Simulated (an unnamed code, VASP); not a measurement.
## Al61GaO93 (amorphous Al2O3): VASP beside the unnamed code

Wanted: the spread between two codes on one cell, functional and k mesh. Of the first pair: The structure shown is the start of the unnamed-code relaxation below; VASP solves that cell, so the two are compared at the walk's first step.

Program: the unnamed code. Level of theory: plane waves, with VASP 6.6.1 beside it; RPBE. Results are calculated unless marked as measured.

### Step 1. Starting point

The cell holds 155 atoms: 61 Al, 1 Ga and 93 O. Its edges and angles: a = 11.819 Å, b = 11.819 Å, c = 11.819 Å, α = 90.0°, β = 90.0°, γ = 90.0°. It derives from Al2O3 (amorphous Al2O3). As first built, before any earlier steps moved the atoms or strained the cell (in the runner's words): 155 atoms (62 Al, 93 O) placed at random at 3.18 g/cm^3, melted at 5000 K for 10 ps at fixed volume with the Morse and Coulomb pair potential with partial charges (Pedone, Malavasi, Menziani, Cormack and Segre, J. Phys. Chem. B 110, 11780 (2006)). Quenched from 5000 K to 300 K at 20 K/ps and fixed volume, held 5 ps, then minimised at fixed cell. Nearest the centre at fractional (0.855, 0.851, 0.543): Ga62 at 0.00 Å, O71 at 1.71 Å, O66 at 1.81 Å, O104 at 1.83 Å, O148 at 1.84 Å, O74 at 2.90 Å, Al21 at 3.00 Å, Al41 at 3.02 Å.

### Step 2. The unnamed code: relaxation, RPBE

The unnamed code runs on its default PAW (the set named soft_2) files.

The two programs are compared at the cell with which this relaxation starts, whose forces are those of its first step.

Input file input.yaml:

```yaml
crystal:
  lattice:
    - [11.8191, 0.0, 0.0]
    - [0.0, 11.8191, 0.0]
    - [0.0, 0.0, 11.8191]
  atoms:
    - { symbol: Al, position: [0.68313, 0.31262, 0.47211] }
    - { symbol: Al, position: [0.21087, 0.26019, 0.51358] }
[... 1 atom line left out ...]
    - { symbol: Al, position: [0.038, 0.695, 0.43427] }
[... 5 atom lines left out ...]
    - { symbol: Al, position: [0.82899, 0.76178, 0.83904] }
[... 7 atom lines left out ...]
    - { symbol: Al, position: [0.92646, 0.08576, 0.69475] }
[... 2 atom lines left out ...]
    - { symbol: Al, position: [0.69397, 0.67384, 0.62546] }
[... 3 atom lines left out ...]
    - { symbol: Al, position: [0.06372, 0.8179, 0.6953] }
    - { symbol: Al, position: [0.86787, 0.11345, 0.45925] }
[... 3 atom lines left out ...]
    - { symbol: Al, position: [0.70477, 0.06643, 0.61905] }
[... 1 atom line left out ...]
    - { symbol: Al, position: [0.21588, 0.86983, 0.3582] }
[... 2 atom lines left out ...]
    - { symbol: Al, position: [0.91912, 0.57112, 0.71355] }
[... 3 atom lines left out ...]
    - { symbol: Al, position: [0.66558, 0.94781, 0.85059] }
[... 1 atom line left out ...]
    - { symbol: Al, position: [0.95215, 0.89498, 0.31058] }
[... 3 atom lines left out ...]
    - { symbol: Al, position: [0.79234, 0.53603, 0.43814] }
[... 7 atom lines left out ...]
    - { symbol: Al, position: [0.17597, 0.63025, 0.12498] }
    - { symbol: Al, position: [0.71678, 0.76716, 0.33588] }
[... 5 atom lines left out ...]
    - { symbol: Al, position: [0.19118, 0.78795, 0.94497] }
    - { symbol: Al, position: [0.62403, 0.01724, 0.36543] }
    - { symbol: Al, position: [0.50171, 0.9463, 0.61511] }
[... 2 atom lines left out ...]
    - { symbol: O, position: [0.60771, 0.99249, 0.71788] }
    - { symbol: O, position: [0.84303, 0.00013, 0.57731], spin: 0.6 }
[... 2 atom lines left out ...]
    - { symbol: O, position: [0.74317, 0.18073, 0.52] }
[... 1 atom line left out ...]
    - { symbol: O, position: [0.72533, 0.81266, 0.59344], spin: 0.6 }
[... 2 atom lines left out ...]
    - { symbol: O, position: [0.97327, 0.01345, 0.40075] }
    - { symbol: O, position: [0.68399, 0.65474, 0.42819] }
[... 3 atom lines left out ...]
    - { symbol: O, position: [0.78221, 0.13194, 0.74052] }
    - { symbol: O, position: [0.00698, 0.95533, 0.73602] }
[... 4 atom lines left out ...]
    - { symbol: O, position: [0.69879, 0.69278, 0.78275] }
[... 8 atom lines left out ...]
    - { symbol: O, position: [0.59787, 0.02188, 0.51516] }
[... 3 atom lines left out ...]
    - { symbol: O, position: [0.2042, 0.88175, 0.63145] }
[... 1 atom line left out ...]
    - { symbol: O, position: [0.7596, 0.05889, 0.32178] }
[... 2 atom lines left out ...]
    - { symbol: O, position: [0.55315, 0.6159, 0.59924] }
    - { symbol: O, position: [0.83857, 0.83738, 0.38929], spin: 0.6 }
[... 2 atom lines left out ...]
    - { symbol: O, position: [0.20885, 3.0e-05, 0.43791] }
    - { symbol: O, position: [0.95074, 0.18645, 0.57888] }
[... 2 atom lines left out ...]
    - { symbol: O, position: [0.60009, 0.86983, 0.32714] }
    - { symbol: O, position: [0.92976, 0.60456, 0.37786] }
[... 3 atom lines left out ...]
    - { symbol: O, position: [0.07523, 0.56024, 0.67759] }
[... 4 atom lines left out ...]
    - { symbol: O, position: [0.44705, 0.8505, 0.50975] }
[... 10 atom lines left out ...]
    - { symbol: O, position: [0.80298, 0.9041, 0.85096] }
[... 8 atom lines left out ...]
    - { symbol: O, position: [0.07649, 0.80801, 0.33603] }
[... 5 atom lines left out ...]
    - { symbol: O, position: [0.14882, 0.59019, 0.44672] }
    - { symbol: O, position: [0.99651, 0.78649, 0.55175], spin: 0.6 }
    - { symbol: O, position: [0.9403, 0.72198, 0.74966] }
[... 2 atom lines left out ...]
    - { symbol: O, position: [0.81872, 0.58689, 0.59538] }
[... 1 atom line left out ...]
    - { symbol: O, position: [0.77715, 0.7134, 0.20531] }
    - { symbol: O, position: [0.94375, 0.89019, 0.16103] }
magnetization:
  spin_polarized: true
kpoints:
  mp_grid: { grid: [1, 1, 1] }
hamiltonian:
  xc: rpbe
scf:
  occupations: { method: fermi_dirac, width: 0.025 }
  lower_state_search: "off"
output:
  forces: true
  eigenvalues: true
relax:
  f_tol: 0.05
  max_steps: 90
```

On the command line:

```bash
> dft run input.yaml --threads 4 --pin off --max-ram 8192MiB --backend cpu --events-out ev --progress --plain --runs-dir out
```

Numbers of over 12 decimals in the logs are rounded to 6 here.

Log:

```text
Engine: dft, x86_64-unknown-linux-gnu
Pseudopotentials: kind: paw
Pseudopotential: Al, paw, valence charge 3, recommended cutoff 420 eV (normal), Al.paw
Pseudopotential: Ga, paw, valence charge 13, recommended cutoff 420 eV (normal), Ga.paw
Pseudopotential: O, paw, valence charge 6, recommended cutoff 420 eV (normal), O.paw
Functional definition: RPBE
  parameter kappa = 0.804
  parameter beta = 0.066725
  exchange = rpbe_x(kappa = kappa, mu = beta*pi^2/3)
  correlation = pbe_c(beta = beta)
Crystal: 155 atoms, lattice volume = 1651.023 Å³
Basis set: ecut = 420 eV, 32423 PW (Γ), exchange–correlation on 160×160×160 points (8 copies of the dense FFT grid, shifted against one another)
Bands: 534, of which v1, the nominal top of the filled ones, is band 377 counted from 1 (376 counted from 0)
Symmetry: 1 space group operations
Space group: P1 (ITA 1), of the structure as read, at distance tolerance 1.2e-4 Å
Magnetic group: BNS 1.1 (UNI 1), of the structure as read, at distance tolerance 1.2e-4 Å
k-points: 1
Non-local potential: Al, projectors of the file, l = 0: 2, l = 1: 2, l = 2: 1
Non-local potential: Ga, projectors of the file, l = 0: 2, l = 1: 2, l = 2: 3, l = 3: 1
Non-local potential: O, projectors of the file, l = 0: 2, l = 1: 2, l = 2: 1
PAW form: soft (Blöchl's): semilocal exchange-correlation on the pseudo side does not see the compensation charge
PAW frozen core: Al, regenerated for the run's functional, and the local potential with it (the file was generated under x = pbe(κ = 0.804, μ = 0.219515), c = pbe(β = 0.066725))
PAW frozen core: Ga, regenerated for the run's functional, and the local potential with it (the file was generated under x = pbe(κ = 0.804, μ = 0.219515), c = pbe(β = 0.066725))
PAW frozen core: O, regenerated for the run's functional, and the local potential with it (the file was generated under x = pbe(κ = 0.804, μ = 0.219515), c = pbe(β = 0.066725))
PAW one-centre angular grid: Al, 110 points (default); XC on 64 Gauss nodes
PAW one-centre angular grid: Ga, 590 points (default); XC on 64 Gauss nodes
PAW one-centre angular grid: O, 110 points (default); XC on 64 Gauss nodes
Initial density: superposition of atomic densities (chi_scale 0.1, normalization cell, long waves kept (reshape's long-wave potential 0.39 eV rms))
Starting moments: Σ|m| = 3 μB on 5 of 155 sites
Initial wavefunctions: pseudopotential atomic-orbital guess
Functional: x = rpbe, c = pbe(β = 0.066725)
SCF iter   1: F=—  HF=-89969.366881 eV  |F-HF|=—  |Δ(HF+E_count)|=         —  Δρ=6.77e-2 (↑6.26e-2 ↓6.77e-2)  dr2=2.84e2  dr2_m=1.79e0  M=0.000 μB ∫|m|=0.433 μB  β_m=0.30  ethr=3.10e-3  ⟨swp⟩=6.0  Hψ=4584  notcnv=0  defer=99
preconditioner: auto → Resta (q_TF=auto, 2.394 Å⁻¹)  ε∞=3.1  [insulator: Δε(μ)=4.732 eV  Ē_g=17.180 eV  σ=0.025 eV  W_gap=1.00  n_scr=388 (ndim 8)  ℏωp=25.1 eV  f_vac=0.003  D(μ)=0.00/eV (n_scr^D=0)  ε∞_Penn≈3.1]
spin=Collinear: Resta preconditioning applied to the charge; magnetization (m = ρ↑ − ρ↓) channel mixes plain (no charge-response kernel on spin).
SCF iter   2: F=—  HF=-89907.268963 eV  |F-HF|=—  |Δ(HF+E_count)|=    6.21e1  Δρ=3.25e-2 (↑2.88e-2 ↓3.25e-2)  dr2=6.68e1  dr2_m=9.12e-1  M=0.000 μB ∫|m|=0.353 μB  β_m=0.30  ethr=3.10e-3  ⟨swp⟩=2.0  Hψ=2000  notcnv=0  defer=298
SCF iter   3: F=—  HF=-89893.295711 eV  |F-HF|=—  |Δ(HF+E_count)|=    1.40e1  Δρ=1.80e-2 (↑1.75e-2 ↓1.80e-2)  dr2=1.02e1  dr2_m=4.71e-1  M=0.000 μB ∫|m|=0.292 μB  β_m=0.30  ethr=3.10e-3  ⟨swp⟩=3.0  Hψ=1554  notcnv=0  defer=298
SCF iter   4: F=—  HF=-89893.443215 eV  |F-HF|=—  |Δ(HF+E_count)|=   1.48e-1  Δρ=5.40e-3 (↑5.40e-3 ↓4.14e-3)  dr2=3.10e-1  dr2_m=2.44e-1  M=0.000 μB ∫|m|=0.234 μB  β_m=0.30  ethr=1.36e-3  ⟨swp⟩=2.0  Hψ=1812  notcnv=0  defer=300
SCF iter   5: F=—  HF=-89893.681641 eV  |F-HF|=—  |Δ(HF+E_count)|=   2.38e-1  Δρ=3.75e-3 (↑3.75e-3 ↓2.96e-3)  dr2=1.20e-1  dr2_m=1.30e-1  M=0.000 μB ∫|m|=0.186 μB  β_m=0.30  ethr=4.12e-5  ⟨swp⟩=2.0  Hψ=1360  notcnv=0  defer=300
SCF iter   6: F=—  HF=-89893.847814 eV  |F-HF|=—  |Δ(HF+E_count)|=   1.66e-1  Δρ=2.33e-3 (↑2.33e-3 ↓2.20e-3)  dr2=2.39e-2  dr2_m=6.95e-2  M=0.000 μB ∫|m|=0.147 μB  β_m=0.30  ethr=1.59e-5  ⟨swp⟩=3.0  Hψ=1374  notcnv=0  defer=300
SCF iter   7: F=—  HF=-89893.901496 eV  |F-HF|=—  |Δ(HF+E_count)|=   5.37e-2  Δρ=1.62e-3 (↑1.56e-3 ↓1.62e-3)  dr2=3.52e-3  dr2_m=3.78e-2  M=0.000 μB ∫|m|=0.116 μB  β_m=0.30  ethr=3.18e-6  ⟨swp⟩=2.0  Hψ=1836  notcnv=0  defer=300
Mixer restart at iter 7: flushing history
spin-set hold released at iteration 7 (site moments contracting): the magnetisation degrees of freedom join the quasi-Newton model from the next iteration; the mixer history was flushed
[...]
- { symbol: Ga, position: [0.855308, 0.844939, 0.549379] }
    - { symbol: Al, position: [0.693087, 0.192051, 0.844792] }
    - { symbol: Al, position: [0.154128, 0.595102, 0.811432] }
    - { symbol: Al, position: [0.476263, 0.206020, 0.232500] }
    - { symbol: Al, position: [0.176246, 0.629677, 0.124725] }
    - { symbol: Al, position: [0.716201, 0.766653, 0.334445] }
    - { symbol: Al, position: [0.101195, 0.077525, 0.370874] }
    - { symbol: Al, position: [0.295267, 0.618680, 0.390245] }
    - { symbol: Al, position: [0.308950, 0.495169, 0.981264] }
    - { symbol: Al, position: [0.216473, 0.126007, 0.158574] }
    - { symbol: Al, position: [0.455371, 0.828309, 0.363562] }
    - { symbol: Al, position: [0.191351, 0.787748, 0.945450] }
    - { symbol: Al, position: [0.624361, 0.017138, 0.365522] }
    - { symbol: Al, position: [0.502739, 0.946364, 0.614807] }
    - { symbol: O, position: [0.621711, 0.452848, 0.429879] }
    - { symbol: O, position: [0.349122, 0.249078, 0.454347] }
    - { symbol: O, position: [0.606650, 0.995409, 0.718560] }
    - { symbol: O, position: [0.841953, 0.00248795, 0.579266] }
    - { symbol: O, position: [0.230921, 0.397372, 0.319323] }
    - { symbol: O, position: [0.906070, 0.217165, 0.347330] }
    - { symbol: O, position: [0.743702, 0.182242, 0.520433] }
    - { symbol: O, position: [0.231530, 0.389148, 0.592419] }
    - { symbol: O, position: [0.713660, 0.814371, 0.594698] }
    - { symbol: O, position: [0.456058, 0.680136, 0.350824] }
    - { symbol: O, position: [0.268556, 0.761042, 0.445059] }
    - { symbol: O, position: [0.973292, 0.013137, 0.401676] }
    - { symbol: O, position: [0.683719, 0.654938, 0.427956] }
    - { symbol: O, position: [0.747821, 0.315758, 0.908605] }
    - { symbol: O, position: [0.181182, 0.150199, 0.616445] }
    - { symbol: O, position: [0.640553, 0.672987, 0.032620] }
    - { symbol: O, position: [0.782269, 0.133722, 0.741242] }
    - { symbol: O, position: [0.00736833, 0.955238, 0.735728] }
    - { symbol: O, position: [0.139735, 0.333662, 0.795274] }
    - { symbol: O, position: [0.841862, 0.507810, 0.079782] }
    - { symbol: O, position: [0.577266, 0.562793, 0.228150] }
    - { symbol: O, position: [0.274580, 0.503228, 0.830046] }
    - { symbol: O, position: [0.698392, 0.691503, 0.783194] }
    - { symbol: O, position: [0.284141, 0.622747, 0.235364] }
[...]
- { symbol: O, position: [1.004235, 0.782245, 0.552142] }
    - { symbol: O, position: [0.938882, 0.723465, 0.748182] }
    - { symbol: O, position: [0.017902, 0.070889, 0.021227] }
    - { symbol: O, position: [0.343887, 0.892412, 0.279484] }
    - { symbol: O, position: [0.818452, 0.589711, 0.594854] }
    - { symbol: O, position: [0.577603, 0.177131, 0.130317] }
    - { symbol: O, position: [0.776874, 0.712283, 0.204277] }
    - { symbol: O, position: [0.943939, 0.890113, 0.161197] }
```

Elapsed: 2.3 min, on 4 threads of Intel Xeon 6975P-C (Granite Rapids), shared host; peak memory 4.4 GiB.

### Step 3. VASP: single point, RPBE, start cell, pair 1

The same cell, functional, mesh and smearing now go to VASP, with its own data sets.

Lines of VASP's logs that name or quote its potential files are left out.

Input file INCAR:

```
SYSTEM = Al61GaO93
PREC = Accurate
ENCUT = 520
EDIFF = 1E-06
NELM = 200
ISMEAR = -1
SIGMA = 0.025
LREAL = Auto
ALGO = Normal
GGA = RP
NBANDS = 485
ISPIN = 2
MAGMOM = 0 -0 -0 -0 0 0 -0 -0 0 0 -0 0 0 0 0 -0 0 0 -0 -0 -0 0 0 -0 -0 0 -0 0 0 0 0 0 0 0 0 0 0 0 0 0 0 -0 -0 0 0 0 -0 0 0 0 -0 -0 0 0 0 0 0 0 0 0 -0 -0 0 0 -0 0 -0 0 0 -0 0 0 -0 0 -0 0 0 0 0 -0 0 0 -0 -0 0 0 0 -0 -0 -0 0 -0 -0 0 0 -0 0 -0 -0 0 -0 -0 0 0 0 0 -0 0 0 0 0 -0 -0 0 -0 -0 0 0 -0 -0 0 -0 0 -0 0 0 0 0 -0 0 -0 -0 -0 0 0 0 -0 0 -0 0 -0 -0 0 -0 0 0 0 0 0 -0 -0 -0 0 0 0
LORBIT = 11
LWAVE = .FALSE.
LCHARG = .FALSE.
ISIF = 2
LASPH = .TRUE.
GGA_COMPAT = .FALSE.
```

Input file POSCAR:

```
Al61GaO93
1.0
   11.8191000000      0.0000000000      0.0000000000
    0.0000000000     11.8191000000      0.0000000000
    0.0000000000      0.0000000000     11.8191000000
Al Ga O
61 1 93
Direct
    0.6831315413      0.3126210964      0.4721087054
    0.2108705401      0.2601890161      0.5135839446
[... 1 atom line left out ...]
    0.0379978171      0.6950021575      0.4342716450
[... 5 atom lines left out ...]
    0.8289886709      0.7617838922      0.8390401976
[... 7 atom lines left out ...]
    0.9264580213      0.0857594910      0.6947483311
[... 2 atom lines left out ...]
    0.6939699300      0.6738414939      0.6254621756
[... 3 atom lines left out ...]
    0.0637188957      0.8178964557      0.6952982884
    0.8678664196      0.1134519549      0.4592481661
[... 3 atom lines left out ...]
    0.7047660143      0.0664263776      0.6190488277
[... 1 atom line left out ...]
    0.2158793817      0.8698293440      0.3581998629
[... 2 atom lines left out ...]
    0.9191224374      0.5711179362      0.7135484089
[... 3 atom lines left out ...]
    0.6655836739      0.9478132853      0.8505893004
[... 1 atom line left out ...]
    0.9521537173      0.8949835436      0.3105820240
[... 3 atom lines left out ...]
    0.7923361339      0.5360306622      0.4381382677
[... 7 atom lines left out ...]
    0.7167804655      0.7671565517      0.3358800585
    0.1014121211      0.0777301148      0.3703496882
[... 5 atom lines left out ...]
    0.6240322867      0.0172432757      0.3654339163
    0.5017133284      0.9462987876      0.6151060571
    0.8554373852      0.8512830926      0.5427232192
[... 2 atom lines left out ...]
    0.6077112470      0.9924867376      0.7178803801
    0.8430337335      0.0001269132      0.5773113012
[... 2 atom lines left out ...]
    0.7431699537      0.1807328815      0.5199972925
[... 1 atom line left out ...]
    0.7253259554      0.8126591703      0.5934377406
[... 2 atom lines left out ...]
    0.9732720766      0.0134528010      0.4007496341
    0.6839860903      0.6547368243      0.4281882715
[... 3 atom lines left out ...]
    0.7822084592      0.1319389801      0.7405216979
    0.0069802269      0.9553265477      0.7360205092
[... 4 atom lines left out ...]
    0.6987926323      0.6927769458      0.7827499556
[... 8 atom lines left out ...]
    0.5978712423      0.0218798386      0.5151576685
[... 3 atom lines left out ...]
    0.2042033657      0.8817507255      0.6314524795
[... 1 atom line left out ...]
    0.7596009848      0.0588877326      0.3217842306
[... 2 atom lines left out ...]
    0.5531470247      0.6159013800      0.5992419051
    0.8385663883      0.8373818649      0.3892936010
[... 2 atom lines left out ...]
    0.2088483895      0.0000338435      0.4379098239
    0.9507407501      0.1864524372      0.5788765642
[... 2 atom lines left out ...]
    0.6000879932      0.8698293440      0.3271399684
    0.9297577650      0.6045637993      0.3778629506
[... 3 atom lines left out ...]
    0.0752341549      0.5602372431      0.6775896642
[... 4 atom lines left out ...]
    0.4470475755      0.8504962307      0.5097511655
[... 10 atom lines left out ...]
    0.8029799223      0.9040959125      0.8509615791
[... 8 atom lines left out ...]
    0.0764863653      0.8080141466      0.3360323544
[... 5 atom lines left out ...]
    0.1488184380      0.5901887623      0.4467176012
    0.9965141170      0.7864896650      0.5517509793
    0.9403000228      0.7219839074      0.7496594495
[... 2 atom lines left out ...]
    0.8187171612      0.5868890186      0.5953837433
[... 1 atom line left out ...]
    0.7771488523      0.7133961131      0.2053117412
    0.9437520623      0.8901862240      0.1610274894
```

Input file KPOINTS:

```
Automatic mesh
0
Gamma
1 1 1
0 0 0
```

The projector-augmented-wave data sets are Al, Ga_d and O (PBE family, release 64).

On the command line:

```bash
> export OMP_NUM_THREADS=3
> mpirun -np 1 vasp_gam
```

Log:

```text
[banner, memory and clock lines left out]
running    1 mpi-ranks, on    1 nodes
[...]
Offloading initialized ...    1 GPUs detected
[...]
|                                                                             |
|               ----> ADVICE to this user running VASP <----                  |
|                                                                             |
|     You enforced a specific xc type in the INCAR file but a different       |
|     [... a line on the potential file left out ...]
|     I HOPE YOU KNOW WHAT YOU ARE DOING!                                     |
|                                                                             |

 LDA part: xc-table for (Slater+PW92), standard interpolation
 POSCAR, INCAR and KPOINTS ok, starting setup
[...]
entering main loop
       N       E                     dE             d eps       ncg     rms          rms(c)
DAV:   1     0.778339601631E+04    0.77834E+04   -0.42060E+05  1940   0.159E+03
DAV:   2    -0.442577636734E+03   -0.82260E+04   -0.78546E+04  2516   0.403E+02
DAV:   3    -0.121029210448E+04   -0.76771E+03   -0.75923E+03  2302   0.138E+02
DAV:   4    -0.123693945006E+04   -0.26647E+02   -0.26518E+02  2440   0.281E+01
[...]
DAV:  17    -0.108169802033E+04   -0.28834E-05   -0.39319E-05  2440   0.179E-02    0.140E-02
DAV:  18    -0.108169802002E+04    0.30934E-06   -0.40937E-05  2248   0.134E-02    0.687E-03
DAV:  19    -0.108169802055E+04   -0.52879E-06   -0.59856E-06  2032   0.458E-03
   1 F= -.10816980E+04 E0= -.10816980E+04  d E =-.405598E-11  mag=    -0.0000
```

Hardware: 1 × NVIDIA H100 80GB HBM3 (shared with other runs) with 1 MPI rank × 3 threads of AMD EPYC 7R13 (Zen 3), shared host.

Parts of OUTCAR (step 3):

```text
 magnetization (x)
# of ion       s       p       d       tot
------------------------------------------
    1       -0.000   0.000   0.000  -0.000
    2       -0.000  -0.000   0.000  -0.000
    3       -0.000  -0.000   0.000  -0.000
    4       -0.000   0.000   0.000   0.000
    5       -0.000   0.000   0.000   0.000
    6        0.000   0.000   0.000   0.000
[...]
153       -0.000   0.000   0.000   0.000
  154        0.000  -0.000   0.000  -0.000
  155       -0.000   0.000   0.000   0.000
--------------------------------------------------
tot          0.000  -0.000   0.000   0.000
```

The run ends at a pressure of 5.57 GPa, with forces up to 2.4 eV/Å.

### Step 4. Comparison

Known differences besides the potentials themselves: the cutoff is 420 eV in the unnamed code and 520 eV in VASP (PREC = Accurate, projectors in real space); the unnamed code makes its cores anew for this functional, VASP keeps those of its PBE data sets. Total energies have different zeros and are not compared.

Forces on 8 of the 155 atoms, those with the largest forces and the largest differences (eV/Å; atoms numbered as in POSCAR):

| atom | unnamed code x, y, z | VASP x, y, z |
| --- | --- | --- |
| Al21 | 0.029, -0.159, 0.030 | 0.014, -0.155, 0.036 |
| Al25 | -0.070, 0.027, 0.020 | -0.069, 0.037, 0.030 |
| Ga62 | 1.208, -0.391, 0.507 | 1.118, -0.386, 0.532 |
| O66 | -0.184, 1.740, 0.383 | -0.193, 1.746, 0.382 |
| O71 | -2.265, -0.509, 0.850 | -2.196, -0.522, 0.825 |
| O99 | -0.002, -0.013, 0.000 | -0.034, -0.019, -0.017 |
| O104 | -0.198, -0.162, -1.826 | -0.195, -0.163, -1.854 |
| O148 | 1.440, -0.643, 0.064 | 1.457, -0.655, 0.063 |

The forces differ by 12 meV/Å r.m.s., which is 6.2 % of the r.m.s. force of 0.191 eV/Å (both taken over all components). Moments aren't recorded for both runs of this pair, so they may hold unlike magnetic states.

### Step 5. The unnamed code: relaxation, RPBE

This run makes the geometry at which the two programs are then compared.

The structure compared here is the end of the unnamed-code relaxation.

This is the run of step 2 again, met here at its other cell.

(Continued in part 2 of 2.)

[Lines on the potential files, build, host, timing and source positions are cut from VASP's logs without a mark.]

[Logs are printed without paths, hosts, clocks, repeated set-up lines and the standing remarks that a program may print on its own settings, such as how far it seeks lower states.]

[Hosts, paths, dates, database ids (printed as entryN), source tags and the programs' standing remarks are cut or masked in the printed files.]

[VASP runs that did not converge can be left out without a line of their own.]
